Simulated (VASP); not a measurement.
# Rb2AlTlBr6 (Fm-3m) in VASP: single point with PBEsol

Aim: the single point of Rb2AlTlBr6 with PBEsol.

All numbers are computed with VASP 6.6.1; they aren't measurements. Logs are shortened: lines on timing, memory, paths and dates and some standing lists are left out, and cuts for length are marked.

**1. The cell of the first run**

Symmetry: Fm-3m, No. 225, cubic system. Conventional cell: a = 11.406 Å, b = 11.406 Å, c = 11.406 Å, α = 90.00°, β = 90.00°, γ = 90.00°. Rb (site symmetry -43m) has 12 Br at 4.05 Å and 4 Tl at 4.94 Å and 4 Al at 4.94 Å within 5.3 Å. Within 3.3 Å of Al (site symmetry m-3m) lie 6 Br at 2.53 Å. Tl (site symmetry m-3m) has 6 Br at 3.17 Å within 4.2 Å. Within 3.3 Å of Br (site symmetry 4mm) lie 1 Al at 2.53 Å and 1 Tl at 3.17 Å.

**2. Single point, PBEsol**

INCAR

```
SYSTEM = Rb2AlTlBr6
PREC = Accurate
ENCUT = 500
EDIFF = 1E-6
ISMEAR = 0
SIGMA = 0.01
LREAL = .FALSE.
LASPH = .TRUE.
NELM = 120
ALGO = Normal
ISIF = 2
LWAVE = .FALSE.
LCHARG = .FALSE.
GGA = PS
NBANDS = 49
GGA_COMPAT = .FALSE.
```

KPOINTS

```
Automatic mesh
0
G
  3 3 3
  0 0 0
```

POSCAR

```
Rb2AlTlBr6
1.0
    0.0000000000      5.7032190000      5.7032190000
    5.7032190000      0.0000000000      5.7032190000
    5.7032190000      5.7032190000      0.0000000000
Rb Al Tl Br
2 1 1 6
Direct
    0.7500000000      0.7500000000      0.7500000000
    0.2500000000      0.2500000000      0.2500000000
    0.0000000000      0.0000000000      0.0000000000
    0.5000000000      0.5000000000      0.5000000000
    0.7781660000      0.2218340000      0.2218340000
    0.2218340000      0.2218340000      0.7781660000
    0.2218340000      0.7781660000      0.7781660000
    0.2218340000      0.7781660000      0.2218340000
    0.7781660000      0.2218340000      0.7781660000
    0.7781660000      0.7781660000      0.2218340000
```

Potentials or basis: VASP PAW PBE potentials, release 64 (Rb_sv, Al, Tl_d, Br).

Command:

```sh
$ cat potpaw_PBE.64/Rb_sv/POTCAR potpaw_PBE.64/Al/POTCAR potpaw_PBE.64/Tl_d/POTCAR potpaw_PBE.64/Br/POTCAR > POTCAR
$ mpirun -np 1 vasp_std > vasp.out
```

OUTCAR:

```text
SYSTEM = Rb2AlTlBr6
   PREC = Accurate
   ENCUT = 500
   EDIFF = 1E-6
   ISMEAR = 0
   LREAL = .FALSE.
   LASPH = .TRUE.
   NELM = 120
   ISIF = 2
   GGA = PS

 ion  position               nearest neighbor table
   1  0.750  0.750  0.750-   7 4.05   9 4.05  10 4.05   5 4.05   8 4.05  10 4.05   5 4.05   6 4.05
                             9 4.05   6 4.05   7 4.05   8 4.05   4 4.94   4 4.94   4 4.94   4 4.94
   2  0.250  0.250  0.250-   5 4.05   9 4.05  10 4.05   7 4.05   8 4.05  10 4.05   6 4.05   7 4.05
                             9 4.05   5 4.05   6 4.05   8 4.05   4 4.94   4 4.94   4 4.94   4 4.94
   3  0.000  0.000  0.000-   5 2.53   6 2.53   7 2.53   8 2.53   9 2.53  10 2.53
   4  0.500  0.500  0.500-   5 3.17   6 3.17   7 3.17   8 3.17   9 3.17  10 3.17   2 4.94   2 4.94
                             1 4.94   2 4.94   2 4.94   1 4.94   1 4.94   1 4.94
   5  0.778  0.222  0.222-   3 2.53   4 3.17   2 4.05   1 4.05   1 4.05   2 4.05
   6  0.222  0.222  0.778-   3 2.53   4 3.17   2 4.05   1 4.05   1 4.05   2 4.05
   7  0.222  0.778  0.778-   3 2.53   4 3.17   1 4.05   1 4.05   2 4.05   2 4.05
   8  0.222  0.778  0.222-   3 2.53   4 3.17   2 4.05   1 4.05   1 4.05   2 4.05
   9  0.778  0.222  0.778-   3 2.53   4 3.17   1 4.05   1 4.05   2 4.05   2 4.05
  10  0.778  0.778  0.222-   3 2.53   4 3.17   1 4.05   1 4.05   2 4.05   2 4.05

  LATTYP: Found a face centered cubic cell.
 ALAT       =    11.4064380000

  Lattice vectors:

 A1 = (   0.0000000000,   5.7032190000,   5.7032190000)
 A2 = (   5.7032190000,   0.0000000000,   5.7032190000)
 A3 = (   5.7032190000,   5.7032190000,   0.0000000000)

Analysis of symmetry for initial positions (statically):
=====================================================================
 Subroutine PRICEL returns:
 Original cell was already a primitive cell.

 Routine SETGRP: Setting up the symmetry group for a
 face centered cubic supercell.

 Subroutine GETGRP returns: Found 48 space group operations
 (whereof 48 operations were pure point group operations)
 out of a pool of 48 trial point group operations.

The static configuration has the point symmetry O_h .

Analysis of symmetry for dynamics (positions and initial velocities):
=====================================================================
 Subroutine PRICEL returns:
 Original cell was already a primitive cell.

 Routine SETGRP: Setting up the symmetry group for a
 face centered cubic supercell.

 Subroutine GETGRP returns: Found 48 space group operations
 (whereof 48 operations were pure point group operations)
 out of a pool of 48 trial point group operations.

The dynamic configuration has the point symmetry O_h .

 Subroutine INISYM returns: Found 48 space group operations
 (whereof 48 operations are pure point group operations),
 and found     1 'primitive' translations

----------------------------------------------------------------------------------------

                                     Primitive cell

  volume of cell :     371.0139

  direct lattice vectors                    reciprocal lattice vectors
     0.000000000  5.703219000  5.703219000    -0.087669788  0.087669788  0.087669788
     5.703219000  0.000000000  5.703219000     0.087669788 -0.087669788  0.087669788
     5.703219000  5.703219000  0.000000000     0.087669788  0.087669788 -0.087669788

  length of vectors
     8.065569659  8.065569659  8.065569659     0.151848527  0.151848527  0.151848527

  position of ions in fractional coordinates (direct lattice)
     0.750000000  0.750000000  0.750000000
     0.250000000  0.250000000  0.250000000
     0.000000000  0.000000000  0.000000000
     0.500000000  0.500000000  0.500000000
     0.778166000  0.221834000  0.221834000
     0.221834000  0.221834000  0.778166000
     0.221834000  0.778166000  0.778166000
     0.221834000  0.778166000  0.221834000
     0.778166000  0.221834000  0.778166000
     0.778166000  0.778166000  0.221834000

  ion indices of the primitive-cell ions
   primitive index   ion index
                 1           1
                 2           2
                 3           3
                 4           4
                 5           5
                 6           6
                 7           7
                 8           8
                 9           9
                10          10

----------------------------------------------------------------------------------------

 KPOINTS: Automatic mesh

Automatic generation of k-mesh.
 Grid dimensions read from file:
 generate k-points for:    3    3    3

 Generating k-lattice:

  Cartesian coordinates                     Fractional coordinates (reciprocal lattice)
    -0.029223263  0.029223263  0.029223263     0.333333333  0.000000000  0.000000000
     0.029223263 -0.029223263  0.029223263     0.000000000  0.333333333  0.000000000
     0.029223263  0.029223263 -0.029223263     0.000000000  0.000000000  0.333333333

  Length of vectors
     0.050616176  0.050616176  0.050616176

  Shift w.r.t. Gamma in fractional coordinates (k-lattice)
     0.000000000  0.000000000  0.000000000

 Subroutine IBZKPT returns following result:
 ===========================================

 Found      4 irreducible k-points:

 Following reciprocal coordinates:
            Coordinates               Weight
  0.000000  0.000000  0.000000      1.000000
  0.333333  0.000000  0.000000      8.000000
  0.333333  0.333333  0.000000      6.000000
 -0.333333  0.333333  0.000000     12.000000
   k-points           NKPTS =      4   k-points in BZ     NKDIM =      4   number of bands    NBANDS=     49
   number of dos      NEDOS =    301   number of ions     NIONS =     10
   total plane-waves  NPLWV = 216000
   dimension x,y,z NGX =    60 NGY =   60 NGZ =   60
   dimension x,y,z NGXF=   120 NGYF=  120 NGZF=  120
   ions per type =               2   1   1   6
   NGX,Y,Z   is equivalent  to a cutoff of  12.37, 12.37, 12.37 a.u.
   NGXF,Y,Z  is equivalent  to a cutoff of  24.73, 24.73, 24.73 a.u.
 SYSTEM =  Rb2AlTlBr6
   PREC   = accura    normal or accurate (medium, high low for compatibility)
   ISTART =      0    job   : 0-new  1-cont  2-samecut
   ICHARG =      2    charge: 1-file 2-atom 10-const
   ISPIN  =      1    spin polarized calculation?
   LNONCOLLINEAR =      F non collinear calculations
   LSORBIT =      F    spin-orbit coupling
   LASPH  =      T    aspherical Exc in radial PAW
   ENCUT  =  500.0 eV  36.75 Ry    6.06 a.u.  14.71 14.71 14.71*2*pi/ulx,y,z
   NELM   =    120;   NELMIN=  2; NELMDL= -5     # of ELM steps
   EDIFF  = 0.1E-05   stopping-criterion for ELM
   LREAL  =      F    real-space projection
   EDIFFG = 0.1E-04   stopping-criterion for IOM
   NSW    =      0    number of steps for IOM
   IBRION =     -1    ionic relax: 0-MD 1-quasi-New 2-CG
   NFREE  =      0    steps in history (QN), initial steepest desc. (CG)
   ISIF   =      2    stress and relaxation
   ISYM   =      2    0-nonsym 1-usesym 2-fastsym
   POTIM  = 0.5000    time-step for ionic-motion
   TEBEG  =    0.0;   TEEND  =   0.0 temperature during run
   PSTRESS=    0.0 pullay stress
   NELECT =      76.0000    total number of electrons
   NUPDOWN=      -1.0000    fix difference up-down
   EMIN   =  10.00;   EMAX   =-10.00  energy-range for DOS
   EFERMI =   0.00;   METHOD = LEGACY
   ISMEAR =     0;   SIGMA  =   0.01  broadening in eV -4-tet -1-fermi 0-gaus
   EFERMI_NEDOS =   21; number of points for ismear=-14 and -15
   IALGO  =     38    algorithm
   IMIX   =      4    mixing-type and parameters
     AMIX     =   0.40;   BMIX     =  1.00
     AMIX_MAG =   1.60;   BMIX_MAG =  1.00
  volume/ion in A,a.u.               =      37.10       250.37
  Fermi-wavevector in a.u.,A,eV,Ry     =   0.965049  1.823678 12.671369  0.931319
  Thomas-Fermi vector in A             =   2.094732
   LORBIT       =      0    0 simple, 1 ext, 2 COOP (PROOUT), +10 PAW based schemes
   GGA     = PS    functional components
   LHFCALC =     F    Hartree Fock is set to
   AEXX    =    0.0000 exact exchange contribution
   IVDW    =     0    specifies the selected vdW correction
   LEPSILON=     F    determine dielectric tensor
   LRPA    =     F    only Hartree local field effects (RPA)
 non-spin polarized calculation
 Gauss-broadening in eV      SIGMA  =   0.01
  energy-cutoff  :      500.00
  volume of cell :      371.01
 maximum number of plane-waves:      9459
   NGX = 29   NGY = 29   NGZ = 29

 number of electron      75.9999995 magnetization

 Free energy of the ion-electron system (eV)
  ---------------------------------------------------
  ext. energy  EPLUGINS =         0.00000000
  ---------------------------------------------------
  free energy    TOTEN  =       -32.63920556 eV

  energy without entropy =      -32.63920556  energy(sigma->0) =      -32.63920556

 E-fermi :  -0.4612     XC(G=0):  -7.6496

 val. band max:       -0.5311232986   @ k =   0.0000   0.0000   0.0000
 cond. band min:       2.4867586583   @ k =   0.3333   0.0000   0.0000
 fundamental gap:      3.0178819569
 Fermi energy:        -0.4612028166

 k-point     1 :       0.0000    0.0000    0.0000
  band No.  band energies     occupation
      1     -25.9965      2.00000
      2     -25.9959      2.00000
      3     -14.2210      2.00000
      4     -13.6673      2.00000
      5     -13.6673      2.00000
      6     -13.6673      2.00000
[... 41 lines left out ...]
     48       5.9477      0.00000
     49       5.9477      0.00000

 k-point     2 :       0.3333    0.0000    0.0000
  band No.  band energies     occupation
      1     -25.9963      2.00000
      2     -25.9960      2.00000
      3     -14.1856      2.00000
      4     -13.7188      2.00000
      5     -13.6669      2.00000
      6     -13.6669      2.00000
[... 41 lines left out ...]
     48       6.5021      0.00000
     49       6.5021      0.00000

 k-point     3 :       0.3333    0.3333    0.0000
  band No.  band energies     occupation
      1     -25.9963      2.00000
      2     -25.9960      2.00000
      3     -14.1831      2.00000
      4     -13.6874      2.00000
      5     -13.6720      2.00000
      6     -13.6720      2.00000
[... 41 lines left out ...]
     48       6.5751      0.00000
     49       6.7783      0.00000

 k-point     4 :      -0.3333    0.3333    0.0000
  band No.  band energies     occupation
      1     -25.9962      2.00000
      2     -25.9962      2.00000
      3     -14.1695      2.00000
      4     -13.7106      2.00000
      5     -13.6731      2.00000
      6     -13.6693      2.00000
[... 41 lines left out ...]
     48       6.6356      0.00000
     49       6.8745      0.00000

------------------------ aborting loop because EDIFF is reached ----------------------------------------

  FORCE on cell =-STRESS in cart. coord.  units (eV):
  Direction    XX          YY          ZZ          XY          YZ          ZX
  --------------------------------------------------------------------------------------
  -------------------------------------------------------------------------------------
  Total       -2.7914796     -2.7914796     -2.7914796      0.0000000     -0.0000000      0.0000000
  in kB      -12.0546583    -12.0546583    -12.0546583      0.0000000     -0.0000000      0.0000000
  external PRESSURE =     -12.0546583 kB  Pullay stress =       0.0000000 kB

 VOLUME and BASIS-vectors are now :
 -----------------------------------------------------------------------------
  energy-cutoff  :      500.00
  volume of cell :      371.01
      direct lattice vectors                 reciprocal lattice vectors
     0.000000000  5.703219000  5.703219000    -0.087669788  0.087669788  0.087669788
     5.703219000  0.000000000  5.703219000     0.087669788 -0.087669788  0.087669788
     5.703219000  5.703219000  0.000000000     0.087669788  0.087669788 -0.087669788

 POSITION                                       TOTAL-FORCE (eV/Angst)
 -----------------------------------------------------------------------------------
      8.55483      8.55483      8.55483         0.000000      0.000000      0.000000
      2.85161      2.85161      2.85161         0.000000      0.000000     -0.000000
      0.00000      0.00000      0.00000         0.000000     -0.000000     -0.000000
      5.70322      5.70322      5.70322         0.000000     -0.000000      0.000000
      2.53034      5.70322      5.70322        -0.049000      0.000000      0.000000
      5.70322      5.70322      2.53034         0.000000      0.000000     -0.049000
      8.87610      5.70322      5.70322         0.049000      0.000000      0.000000
      5.70322      2.53034      5.70322         0.000000     -0.049000      0.000000
      5.70322      8.87610      5.70322         0.000000      0.049000      0.000000
      5.70322      5.70322      8.87610         0.000000      0.000000      0.049000
 -----------------------------------------------------------------------------------
    total drift:                               -0.000000     -0.000000     -0.000000

  FREE ENERGIE OF THE ION-ELECTRON SYSTEM (eV)
  ---------------------------------------------------
  free  energy   TOTEN  =       -32.6392055635 eV

  energy  without entropy=      -32.6392055635  energy(sigma->0) =      -32.63920556
```

Run time: 2.7 min. Hardware: 1 thread of Intel Xeon 8481C, shared host; peak memory 0.53 GiB.

What came out:

```yaml
Free_energy: -32.6392 eV
Pressure: -1.2 GPa
Largest_force: 0.049 eV/Å
Band_gap_on_the_k_mesh: 3.02 eV (least direct gap 3.13 eV)
```

Forces on the atoms (eV/Å):
```
Rb   0.000  0.000  0.000
Rb   0.000  0.000  0.000
Al   0.000  0.000  0.000
Tl   0.000  0.000  0.000
Br  -0.049  0.000  0.000
Br   0.000  0.000 -0.049
Br   0.049  0.000  0.000
Br   0.000 -0.049  0.000
Br   0.000  0.049  0.000
Br   0.000  0.000  0.049
```

Levels at points of the mesh, in eV from the valence-band top:
| k point | band 34 | band 35 | band 36 | band 37 | band 38 | band 39 | band 40 | band 41 | band 42 | band 43 |
| --- | --- | --- | --- | --- | --- | --- | --- | --- | --- | --- |
| (0.00, 0.00, 0.00) | -0.53 | -0.53 | 0.00 | 0.00 | 0.00 | 3.94 | 3.94 | 3.94 | 4.10 | 4.99 |

Caveat: the PAW data sets were made with another functional, which shifts forces and pressure a little; spin-orbit coupling is left out, which moves the levels of the heavy elements; an odd mesh through Γ misses points on the zone boundary, where band edges can lie.
